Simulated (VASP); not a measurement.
# ZrOs (Cmmm) in VASP: further runs

Runs on ZrOs. Level: r2SCAN. Tasks: single point.

All numbers are computed with VASP 6.6.1; they aren't measurements. Logs are shortened: lines on timing, memory, paths and dates and some standing lists are left out, and cuts for length are marked.

**1. The cell of the first run**

The structure is orthorhombic, space group Cmmm (No. 65). The conventional cell has a = 4.580 Å, b = 4.649 Å, c = 3.263 Å, α = 90.00°, β = 90.00°, γ = 90.00°. Zr (site symmetry mmm) has 8 Os at 2.81 to 2.84 Å and 6 Zr at 3.26 Å within 3.7 Å. Os (site symmetry mmm) has 8 Zr at 2.81 to 2.84 Å and 6 Os at 3.26 Å within 3.7 Å.

**2. Single point, r2SCAN (strain +0.0150 x Voigt [0, 0, 0, 0, 1, 0])**

File POSCAR:

```
ZrOs
1.0
    3.2630000000      0.0000000000      0.0244725000
    0.0000000000      3.2630000000      0.0000000000
    0.0244725000      0.0000000000      3.2630000000
Zr Os
1 1
Direct
    0.5000000000      0.5000000000      0.5000000000
    0.0000000000      0.0000000000      0.0000000000
```

File INCAR.step1:

```
ALGO     = Normal         # electronic algorithm
EDIFF    = 1E-4           # SCF threshold, eV
ENCUT    = 520            # plane-wave cutoff, eV
GGA      = PE             # functional
ISMEAR   = 0              # smearing method
LASPH    = T              # aspherical terms in the spheres
LCHARG   = F              # write CHGCAR
LREAL    = F              # projectors in reciprocal space
LWAVE    = T              # write WAVECAR
NBANDS   = 17             # bands
NELM     = 60             # most SCF steps
PREC     = Accurate       # precision mode
SIGMA    = 0.15           # smearing width, eV
```

File INCAR.step2:

```
ALGO     = Normal         # electronic algorithm
EDIFF    = 1E-6           # SCF threshold, eV
ENCUT    = 520            # plane-wave cutoff, eV
ISIF     = 2              # what is computed and relaxed
ISMEAR   = 0              # smearing method
ISTART   = 1            
LASPH    = T              # aspherical terms in the spheres
LCHARG   = F              # write CHGCAR
LMIXTAU  = T            
LREAL    = F              # projectors in reciprocal space
LWAVE    = F              # write WAVECAR
METAGGA  = R2SCAN         # meta-GGA
NBANDS   = 17             # bands
NELM     = 60             # most SCF steps
PREC     = Accurate       # precision mode
SIGMA    = 0.15           # smearing width, eV
```

File KPOINTS:

```
k-points
0
Gamma
  14 14 14
```

Potentials or basis: VASP PAW PBE potentials, release 64 (Zr_sv, Os).

The run is started by

```sh
> cat potpaw_PBE.64/Zr_sv/POTCAR potpaw_PBE.64/Os/POTCAR > POTCAR
> cp INCAR.step1 INCAR
> mpirun -np 1 vasp_std > vasp.out
> cp INCAR.step2 INCAR
> mpirun -np 1 vasp_std > vasp.out
```

OUTCAR:

```text
EDIFF = 1E-6
   ENCUT = 520
   ISIF = 2
   ISMEAR = 0
   ISTART = 1
   LASPH = T
   LREAL = F
   METAGGA = R2SCAN
   NELM = 60
   PREC = Accurate

 ion  position               nearest neighbor table
   1  0.500  0.500  0.500-   2 2.81   2 2.81   2 2.81   2 2.81   2 2.84   2 2.84   2 2.84   2 2.84

   2  0.000  0.000  0.000-   1 2.81   1 2.81   1 2.81   1 2.81   1 2.84   1 2.84   1 2.84   1 2.84

  LATTYP: Found a base centered orthorhombic cell.
 ALAT       =     4.5799695126
 B/A-ratio  =     1.0151133501
 C/A-ratio  =     0.7124501574

  Lattice vectors:

 A1 = (  -3.2630000000,   0.0000000000,  -0.0244725000)
 A2 = (   0.0244725000,   0.0000000000,   3.2630000000)
 A3 = (   0.0000000000,   3.2630000000,   0.0000000000)

Analysis of symmetry for initial positions (statically):
=====================================================================
 Subroutine PRICEL returns:
 Original cell was already a primitive cell.

 Routine SETGRP: Setting up the symmetry group for a
 base centered orthorhombic supercell.

 Subroutine GETGRP returns: Found  8 space group operations
 (whereof  8 operations were pure point group operations)
 out of a pool of  8 trial point group operations.

The static configuration has the point symmetry D_2h.

Analysis of symmetry for dynamics (positions and initial velocities):
=====================================================================
 Subroutine PRICEL returns:
 Original cell was already a primitive cell.

 Routine SETGRP: Setting up the symmetry group for a
 base centered orthorhombic supercell.

 Subroutine GETGRP returns: Found  8 space group operations
 (whereof  8 operations were pure point group operations)
 out of a pool of  8 trial point group operations.

The dynamic configuration has the point symmetry D_2h.

 Subroutine INISYM returns: Found  8 space group operations
 (whereof  8 operations are pure point group operations),
 and found     1 'primitive' translations

----------------------------------------------------------------------------------------

                                     Primitive cell

  volume of cell :      34.7398

  direct lattice vectors                    reciprocal lattice vectors
     3.263000000  0.000000000  0.024472500     0.306483682  0.000000000 -0.002298628
     0.000000000  3.263000000  0.000000000     0.000000000  0.306466442  0.000000000
     0.024472500  0.000000000  3.263000000    -0.002298628  0.000000000  0.306483682

  length of vectors
     3.263091771  3.263000000  3.263091771     0.306492301  0.306466442  0.306492301

  position of ions in fractional coordinates (direct lattice)
     0.500000000  0.500000000  0.500000000
     0.000000000  0.000000000  0.000000000

  ion indices of the primitive-cell ions
   primitive index   ion index
                 1           1
                 2           2

----------------------------------------------------------------------------------------

 KPOINTS: k-points

Automatic generation of k-mesh.
 Grid dimensions read from file:
 generate k-points for:   14   14   14

 Generating k-lattice:

  Cartesian coordinates                     Fractional coordinates (reciprocal lattice)
     0.021891692  0.000000000 -0.000164188     0.071428571  0.000000000  0.000000000
     0.000000000  0.021890460  0.000000000     0.000000000  0.071428571  0.000000000
    -0.000164188  0.000000000  0.021891692     0.000000000  0.000000000  0.071428571

  Length of vectors
     0.021892307  0.021890460  0.021892307

  Shift w.r.t. Gamma in fractional coordinates (k-lattice)
     0.000000000  0.000000000  0.000000000

 Subroutine IBZKPT returns following result:
 ===========================================

 Found    456 irreducible k-points:

 Following reciprocal coordinates:
            Coordinates               Weight
  0.000000  0.000000  0.000000      1.000000
  0.071429  0.000000 -0.000000      4.000000
  0.142857  0.000000  0.000000      4.000000
  0.214286  0.000000 -0.000000      4.000000
  0.285714  0.000000  0.000000      4.000000
  0.357143  0.000000  0.000000      4.000000
[... 16 lines left out ...]
  0.428571  0.142857 -0.000000      8.000000
  0.500000  0.142857 -0.000000      4.000000
 [... further k-points ...]
   k-points           NKPTS =    456   k-points in BZ     NKDIM =    456   number of bands    NBANDS=     17
   number of dos      NEDOS =    301   number of ions     NIONS =      2
   total plane-waves  NPLWV =  13824
   dimension x,y,z NGX =    24 NGY =   24 NGZ =   24
   dimension x,y,z NGXF=    48 NGYF=   48 NGZF=   48
   ions per type =               1   1
   NGX,Y,Z   is equivalent  to a cutoff of  12.23, 12.23, 12.23 a.u.
   NGXF,Y,Z  is equivalent  to a cutoff of  24.45, 24.46, 24.45 a.u.
 SYSTEM =  unknown system
   PREC   = accura    normal or accurate (medium, high low for compatibility)
   ISTART =      1    job   : 0-new  1-cont  2-samecut
   ICHARG =      0    charge: 1-file 2-atom 10-const
   ISPIN  =      1    spin polarized calculation?
   LNONCOLLINEAR =      F non collinear calculations
   LSORBIT =      F    spin-orbit coupling
   LASPH  =      T    aspherical Exc in radial PAW
   ENCUT  =  520.0 eV  38.22 Ry    6.18 a.u.   6.07  6.07  6.07*2*pi/ulx,y,z
   NELM   =     60;   NELMIN=  2; NELMDL=  0     # of ELM steps
   EDIFF  = 0.1E-05   stopping-criterion for ELM
   LREAL  =      F    real-space projection
   EDIFFG = 0.1E-04   stopping-criterion for IOM
   NSW    =      0    number of steps for IOM
   IBRION =     -1    ionic relax: 0-MD 1-quasi-New 2-CG
   NFREE  =      0    steps in history (QN), initial steepest desc. (CG)
   ISIF   =      2    stress and relaxation
   ISYM   =      2    0-nonsym 1-usesym 2-fastsym
   POTIM  = 0.5000    time-step for ionic-motion
   TEBEG  =    0.0;   TEEND  =   0.0 temperature during run
   PSTRESS=    0.0 pullay stress
   NELECT =      20.0000    total number of electrons
   NUPDOWN=      -1.0000    fix difference up-down
   EMIN   =  10.00;   EMAX   =-10.00  energy-range for DOS
   EFERMI =   0.00;   METHOD = LEGACY
   ISMEAR =     0;   SIGMA  =   0.15  broadening in eV -4-tet -1-fermi 0-gaus
   EFERMI_NEDOS =   21; number of points for ismear=-14 and -15
   IALGO  =     38    algorithm
   IMIX   =      4    mixing-type and parameters
     AMIX     =   0.40;   BMIX     =  1.00
     AMIX_MAG =   1.60;   BMIX_MAG =  1.00
  volume/ion in A,a.u.               =      17.37       117.22
  Fermi-wavevector in a.u.,A,eV,Ry     =   1.361892  2.573602 25.235391  1.854749
  Thomas-Fermi vector in A             =   2.488429
   LORBIT       =      0    0 simple, 1 ext, 2 COOP (PROOUT), +10 PAW based schemes
   METAGGA = R2SCAN    functional components
   LHFCALC =     F    Hartree Fock is set to
   AEXX    =    0.0000 exact exchange contribution
   IVDW    =     0    specifies the selected vdW correction
   LEPSILON=     F    determine dielectric tensor
   LRPA    =     F    only Hartree local field effects (RPA)
 non-spin polarized calculation
 Gauss-broadening in eV      SIGMA  =   0.15
  energy-cutoff  :      520.00
  volume of cell :       34.74
 maximum number of plane-waves:       956
   NGX = 13   NGY = 13   NGZ = 13

 number of electron      20.0000000 magnetization

 Free energy of the ion-electron system (eV)
  ---------------------------------------------------
  ext. energy  EPLUGINS =         0.00000000
  ---------------------------------------------------
  free energy    TOTEN  =       -77.08250608 eV

  energy without entropy =      -77.07890564  energy(sigma->0) =      -77.08070586

 E-fermi :   9.8147     XC(G=0): -13.7106

 val. band max:        9.8008600577   @ k =   0.0714   0.3571  -0.0000
 cond. band min:       9.8237712355   @ k =   0.5000   0.0000   0.1429
 fundamental gap:      0.0229111778
 Fermi energy:         9.8147020007

 k-point     1 :       0.0000    0.0000    0.0000
  band No.  band energies     occupation
      1     -40.7237      2.00000
      2     -17.8771      2.00000
      3     -17.8716      2.00000
      4     -17.8661      2.00000
      5       1.3808      2.00000
      6       4.4344      2.00000
[... 9 lines left out ...]
     16      18.1312      0.00000
     17      18.2119      0.00000

 k-point     2 :       0.0714    0.0000   -0.0000
  band No.  band energies     occupation
      1     -40.7213      2.00000
      2     -17.9006      2.00000
      3     -17.8706      2.00000
      4     -17.8696      2.00000
      5       1.4980      2.00000
      6       4.4900      2.00000
[... 9 lines left out ...]
     16      17.8545      0.00000
     17      18.8361      0.00000

 k-point     3 :       0.1429    0.0000    0.0000
  band No.  band energies     occupation
      1     -40.7145      2.00000
      2     -17.9775      2.00000
      3     -17.8678      2.00000
      4     -17.8675      2.00000
      5       1.8404      2.00000
      6       4.6529      2.00000
[... 9 lines left out ...]
     16      16.9983      0.00000
     17      20.1396      0.00000

 k-point     4 :       0.2143    0.0000   -0.0000
  band No.  band energies     occupation
      1     -40.7047      2.00000
      2     -18.0877      2.00000
      3     -17.8636      2.00000
      4     -17.8635      2.00000
      5       2.3805      2.00000
      6       4.9168      2.00000
[... 9 lines left out ...]
     16      16.0456      0.00000
     17      21.6891      0.00000
[... 343 lines left out ...]
      1     -40.6768      2.00000
      2     -18.2945      2.00000
      3     -17.9429      2.00000
      4     -17.8450      2.00000
      5       3.9666      2.00000
      6       5.6485      2.00000
[... 9 lines left out ...]
     16      15.7912      0.00000
     17      22.6806      0.00000

 k-point    23 :       0.4286    0.1429   -0.0000
  band No.  band energies     occupation
      1     -40.6703      2.00000
      2     -18.3638      2.00000
      3     -17.9376      2.00000
      4     -17.8411      2.00000
      5       4.5120      2.00000
      6       5.7994      2.00000
[... 9 lines left out ...]
     16      15.7566      0.00000
     17      23.2831      0.00000

 k-point    24 :       0.5000    0.1429   -0.0000
  band No.  band energies     occupation
      1     -40.6680      2.00000
      2     -18.3884      2.00000
      3     -17.9358      2.00000
      4     -17.8397      2.00000
      5       4.7567      2.00000
      6       5.8063      2.00000
[... 9 lines left out ...]
     16      15.8145      0.00000
     17      23.3252      0.00000

 [... further k-points ...]

------------------------ aborting loop because EDIFF is reached ----------------------------------------

  FORCE on cell =-STRESS in cart. coord.  units (eV):
  Direction    XX          YY          ZZ          XY          YZ          ZX
  --------------------------------------------------------------------------------------
  -------------------------------------------------------------------------------------
  Total        0.4660603      0.4700120      0.4660603      0.0000000      0.0000000     -0.3293646
  in kB       21.4944307     21.6766763     21.4944307      0.0000000      0.0000000    -15.1901034
  external PRESSURE =      21.5551793 kB  Pullay stress =       0.0000000 kB

 VOLUME and BASIS-vectors are now :
 -----------------------------------------------------------------------------
  energy-cutoff  :      520.00
  volume of cell :       34.74
      direct lattice vectors                 reciprocal lattice vectors
     3.263000000  0.000000000  0.024472500     0.306483682  0.000000000 -0.002298628
     0.000000000  3.263000000  0.000000000     0.000000000  0.306466442  0.000000000
     0.024472500  0.000000000  3.263000000    -0.002298628  0.000000000  0.306483682

 POSITION                                       TOTAL-FORCE (eV/Angst)
 -----------------------------------------------------------------------------------
      1.64374      1.63150      1.64374        -0.000000      0.000000      0.000000
      0.00000      0.00000      0.00000         0.000000      0.000000      0.000000
 -----------------------------------------------------------------------------------
    total drift:                                0.000000     -0.000000     -0.000000

  FREE ENERGIE OF THE ION-ELECTRON SYSTEM (eV)
  ---------------------------------------------------
  free  energy   TOTEN  =       -77.0825060804 eV

  energy  without entropy=      -77.0789056423  energy(sigma->0) =      -77.08070586
```

It took 4.2 min on 1 thread of Intel Xeon Platinum 8488C (Sapphire Rapids), shared host; peak memory 0.39 GiB.

Results:

| Item | Value |
| --- | --- |
| Free energy | -77.0825 eV |
| Pressure | 2.2 GPa |
| Band gap on the k mesh | zero (bands 10 and 11 overlap by 1.62 eV) |

Stress tensor (GPa, compression positive):
```
 2.15  0.00 -1.52
 0.00  2.17  0.00
-1.52  0.00  2.15
```

Levels at points of the mesh, in eV from the Fermi level:
| k point | band 6 | band 7 | band 8 | band 9 | band 10 | band 11 | band 12 | band 13 | band 14 | band 15 |
| --- | --- | --- | --- | --- | --- | --- | --- | --- | --- | --- |
| (0.00, 0.00, 0.00) | -5.38 | -5.38 | -1.84 | -1.75 | -1.65 | 2.40 | 2.40 | 5.30 | 5.40 | 5.52 |
| (0.50, 0.00, 0.00) | -3.70 | -3.61 | -1.90 | -1.90 | -1.04 | -0.86 | 1.06 | 1.06 | 1.18 | 3.60 |
| (0.00, 0.50, 0.00) | -3.70 | -3.61 | -1.91 | -1.89 | -1.03 | -0.86 | 1.04 | 1.08 | 1.18 | 3.59 |
| (0.50, 0.50, 0.00) | -5.25 | -3.54 | -3.54 | 0.67 | 0.73 | 1.11 | 1.11 | 2.98 | 5.36 | 5.77 |
| (0.50, 0.00, 0.50) | -5.25 | -3.58 | -3.50 | 0.66 | 0.73 | 0.98 | 1.23 | 2.99 | 5.36 | 5.70 |
| (0.50, 0.50, 0.50) | -3.18 | -3.14 | -2.34 | -2.29 | -2.24 | 0.77 | 0.77 | 4.15 | 5.54 | 5.54 |

Caveat: the cell differs from its parent crystal (strain +0.0150 x Voigt [0, 0, 0, 0, 1, 0]); the PAW data sets were made with another functional, which shifts forces and pressure a little; spin-orbit coupling is left out, which moves the levels of the heavy elements.

(Continued in part 2 of 2.)
